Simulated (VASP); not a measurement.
# K2Te (Fm-3m) in VASP: further runs, part 2 of 2

VASP 6.6.1. Earlier steps stand in the parts before.

### Step 4. Single point, PBE

This run uses another cell than the first one, of 45.65 Å³/atom, 0.982 times its volume.

INCAR reads:

```
PREC = Accurate
ENCUT = 520
EDIFF = 1E-7
ISMEAR = 0
SIGMA = 0.1
LREAL = F
LASPH = T
NELM = 100
ALGO = Normal
ISIF = 2
LWAVE = F
LCHARG = F
GGA = PE
NBANDS = 19
```

KPOINTS reads:

```
regular mesh
0
Gamma
  4 4 4
```

POSCAR reads:

```
K2Te
1.0
    0.0000000000      4.0911879659      4.0911879659
    4.0911879659      0.0000000000      4.0911879659
    4.0911879659      4.0911879659      0.0000000000
K Te
2 1
Direct
    0.7500000000      0.7500000000      0.7500000000
    0.2500000000      0.2500000000      0.2500000000
    0.0000000000      0.0000000000      0.0000000000
```

Potentials or basis: VASP PAW PBE potentials, release 64 (K_sv, Te).

Started as:

```sh
> cat potpaw_PBE.64/K_sv/POTCAR potpaw_PBE.64/Te/POTCAR > POTCAR
> mpirun -np 1 vasp_std > vasp.out
```

OUTCAR:

```text
PREC = Accurate
   ENCUT = 520
   EDIFF = 1E-7
   ISMEAR = 0
   LREAL = F
   LASPH = T
   NELM = 100
   ISIF = 2
   GGA = PE

 ion  position               nearest neighbor table
   1  0.750  0.750  0.750-   3 3.54   3 3.54   3 3.54   3 3.54
   2  0.250  0.250  0.250-   3 3.54   3 3.54   3 3.54   3 3.54
   3  0.000  0.000  0.000-   1 3.54   1 3.54   1 3.54   1 3.54   2 3.54   2 3.54   2 3.54   2 3.54

  LATTYP: Found a face centered cubic cell.
 ALAT       =     8.1823759318

  Lattice vectors:

 A1 = (   0.0000000000,   4.0911879659,   4.0911879659)
 A2 = (   4.0911879659,   0.0000000000,   4.0911879659)
 A3 = (   4.0911879659,   4.0911879659,   0.0000000000)

Analysis of symmetry for initial positions (statically):
=====================================================================
 Subroutine PRICEL returns:
 Original cell was already a primitive cell.

 Routine SETGRP: Setting up the symmetry group for a
 face centered cubic supercell.

 Subroutine GETGRP returns: Found 48 space group operations
 (whereof 48 operations were pure point group operations)
 out of a pool of 48 trial point group operations.

The static configuration has the point symmetry O_h .

Analysis of symmetry for dynamics (positions and initial velocities):
=====================================================================
 Subroutine PRICEL returns:
 Original cell was already a primitive cell.

 Routine SETGRP: Setting up the symmetry group for a
 face centered cubic supercell.

 Subroutine GETGRP returns: Found 48 space group operations
 (whereof 48 operations were pure point group operations)
 out of a pool of 48 trial point group operations.

The dynamic configuration has the point symmetry O_h .

 Subroutine INISYM returns: Found 48 space group operations
 (whereof 48 operations are pure point group operations),
[... 97 lines left out ...]
   EFERMI_NEDOS =   21; number of points for ismear=-14 and -15
   IALGO  =     38    algorithm
   IMIX   =      4    mixing-type and parameters
     AMIX     =   0.40;   BMIX     =  1.00
     AMIX_MAG =   1.60;   BMIX_MAG =  1.00
  volume/ion in A,a.u.               =      45.65       308.07
  Fermi-wavevector in a.u.,A,eV,Ry     =   0.916120  1.731216 11.419047  0.839276
  Thomas-Fermi vector in A             =   2.040940
   LORBIT       =      0    0 simple, 1 ext, 2 COOP (PROOUT), +10 PAW based schemes
   GGA     = PE    functional components
   LHFCALC =     F    Hartree Fock is set to
   AEXX    =    0.0000 exact exchange contribution
   IVDW    =     0    specifies the selected vdW correction
   LEPSILON=     F    determine dielectric tensor
   LRPA    =     F    only Hartree local field effects (RPA)
 non-spin polarized calculation
 Gauss-broadening in eV      SIGMA  =   0.10
  energy-cutoff  :      520.00
  volume of cell :      136.96
 maximum number of plane-waves:      3708
 NGX is ok and might be reduce to    48
   NGX = 21   NGY = 21   NGZ = 21

 number of electron      24.0000000 magnetization

 Free energy of the ion-electron system (eV)
  ---------------------------------------------------
  ext. energy  EPLUGINS =         0.00000000
  ---------------------------------------------------
  free energy    TOTEN  =        -8.33237542 eV

  energy without entropy =       -8.33237542  energy(sigma->0) =       -8.33237542

 E-fermi :   0.2766     XC(G=0):  -6.8133

 val. band max:       -0.1929747691   @ k =   0.5000   0.0000   0.0000
 cond. band min:       1.9854859910   @ k =   0.0000   0.0000   0.0000
 fundamental gap:      2.1784607601
 Fermi energy:         0.2765889562

 k-point     1 :       0.0000    0.0000    0.0000
  band No.  band energies     occupation
      1     -29.7575      2.00000
      2     -29.7325      2.00000
      3     -13.3034      2.00000
      4     -13.3034      2.00000
      5     -13.3034      2.00000
      6     -13.2001      2.00000
[... 153 lines left out ...]
      6     -13.2571      2.00000
[... 11 lines left out ...]
     18       6.3102      0.00000
     19       6.9044      0.00000

------------------------ aborting loop because EDIFF is reached ----------------------------------------

  FORCE on cell =-STRESS in cart. coord.  units (eV):
  Direction    XX          YY          ZZ          XY          YZ          ZX
  --------------------------------------------------------------------------------------
  -------------------------------------------------------------------------------------
  Total        0.2306442      0.2306442      0.2306442     -0.0000000     -0.0000000     -0.0000000
  in kB        2.6982042      2.6982042      2.6982042     -0.0000000     -0.0000000     -0.0000000
  external PRESSURE =       2.6982042 kB  Pullay stress =       0.0000000 kB

 VOLUME and BASIS-vectors are now :
 -----------------------------------------------------------------------------
  energy-cutoff  :      520.00
  volume of cell :      136.96
      direct lattice vectors                 reciprocal lattice vectors
     0.000000000  4.091187966  4.091187966    -0.122213891  0.122213891  0.122213891
     4.091187966  0.000000000  4.091187966     0.122213891 -0.122213891  0.122213891
     4.091187966  4.091187966  0.000000000     0.122213891  0.122213891 -0.122213891

 POSITION                                       TOTAL-FORCE (eV/Angst)
 -----------------------------------------------------------------------------------
      6.13678      6.13678      6.13678        -0.000000     -0.000000     -0.000000
      2.04559      2.04559      2.04559         0.000000      0.000000      0.000000
      0.00000      0.00000      0.00000        -0.000000     -0.000000     -0.000000
 -----------------------------------------------------------------------------------
    total drift:                               -0.000000     -0.000000      0.000000

  FREE ENERGIE OF THE ION-ELECTRON SYSTEM (eV)
  ---------------------------------------------------
  free  energy   TOTEN  =        -8.3323754216 eV

  energy  without entropy=       -8.3323754216  energy(sigma->0) =       -8.33237542
```

OSZICAR:

```text
N       E                     dE             d eps       ncg     rms          rms(c)
DAV:   1     0.147869514930E+03    0.14787E+03   -0.10037E+04   304   0.103E+03
DAV:   2     0.304378603520E+01   -0.14483E+03   -0.14208E+03   336   0.282E+02
DAV:   3    -0.842906150341E+01   -0.11473E+02   -0.11431E+02   549   0.628E+01
DAV:   4    -0.895154864142E+01   -0.52249E+00   -0.52223E+00   445   0.105E+01
DAV:   5    -0.897264198133E+01   -0.21093E-01   -0.21093E-01   466   0.160E+00    0.451E+00
DAV:   6    -0.839823255306E+01    0.57441E+00   -0.11274E+00   328   0.281E+00    0.355E+00
DAV:   7    -0.830633999978E+01    0.91893E-01   -0.73044E-01   353   0.224E+00    0.191E+00
DAV:   8    -0.832951321470E+01   -0.23173E-01   -0.10847E-01   359   0.129E+00    0.410E-01
DAV:   9    -0.832842693892E+01    0.10863E-02   -0.18433E-02   418   0.393E-01    0.195E-01
DAV:  10    -0.833118331764E+01   -0.27564E-02   -0.44426E-03   343   0.213E-01    0.909E-02
DAV:  11    -0.833224260376E+01   -0.10593E-02   -0.32018E-03   350   0.181E-01    0.295E-02
DAV:  12    -0.833229452348E+01   -0.51920E-04   -0.19708E-04   432   0.414E-02    0.247E-02
DAV:  13    -0.833237466181E+01   -0.80138E-04   -0.24986E-04   345   0.451E-02    0.107E-02
DAV:  14    -0.833237487423E+01   -0.21242E-06   -0.40985E-06   410   0.820E-03    0.635E-03
DAV:  15    -0.833237579509E+01   -0.92087E-06   -0.26897E-06   343   0.753E-03    0.334E-03
DAV:  16    -0.833237551393E+01    0.28116E-06   -0.13941E-06   279   0.337E-03    0.947E-04
DAV:  17    -0.833237542164E+01    0.92293E-07   -0.10077E-07   306   0.148E-03
   1 F= -.83323754E+01 E0= -.83323754E+01  d E =-.644012E-11
```

Wall time 17 s (1 thread of Intel Xeon 6975P-C (Granite Rapids), shared host); peak memory 0.31 GiB.

What came out:

| Quantity | Value |
| --- | --- |
| Free energy | -8.3324 eV |
| Pressure | 0.3 GPa |
| Band gap on the k mesh | 2.18 eV, indirect (least direct gap 2.23 eV) |

Levels at points of the mesh, in eV from the valence-band top:
```tsv
k point	band 10	band 11	band 12	band 13	band 14	band 15
(0.00, 0.00, 0.00)	-0.05	-0.05	-0.05	2.18	4.98	4.98
(0.50, 0.00, 0.00)	-0.71	0.00	0.00	3.96	4.65	4.99
(0.50, 0.50, 0.00)	-0.77	-0.03	-0.03	3.14	4.29	6.02
```

Caveat: spin-orbit coupling is left out, which moves the levels of the heavy elements. Expect the measured gap to be larger: semilocal functionals such as PBE lack the derivative discontinuity.

### Step 5. Summary

```tsv
task	cell	k mesh	cutoff (eV)	smearing	gap on the mesh (eV)	pressure (GPa)
single point	Fm-3m, 46.47 Å³/atom	6 × 6 × 6	520	gaussian 0.02 eV	2.14	0.0
relaxation of cell and atoms	relaxed	6 × 6 × 6	600	gaussian 0.02 eV	2.13	0.0
single point	Fm-3m, 45.65 Å³/atom	4 × 4 × 4	520	gaussian 0.1 eV	2.18	0.3
```

Alike in all rows: level PBE; potentials or basis VASP PAW PBE potentials, release 64 (K_sv, Te); no spin polarisation.

Caveats: spin-orbit coupling is left out, which moves the levels of the heavy elements.

Total energies depend on the potentials used, so only differences within one code and one set of settings carry meaning.
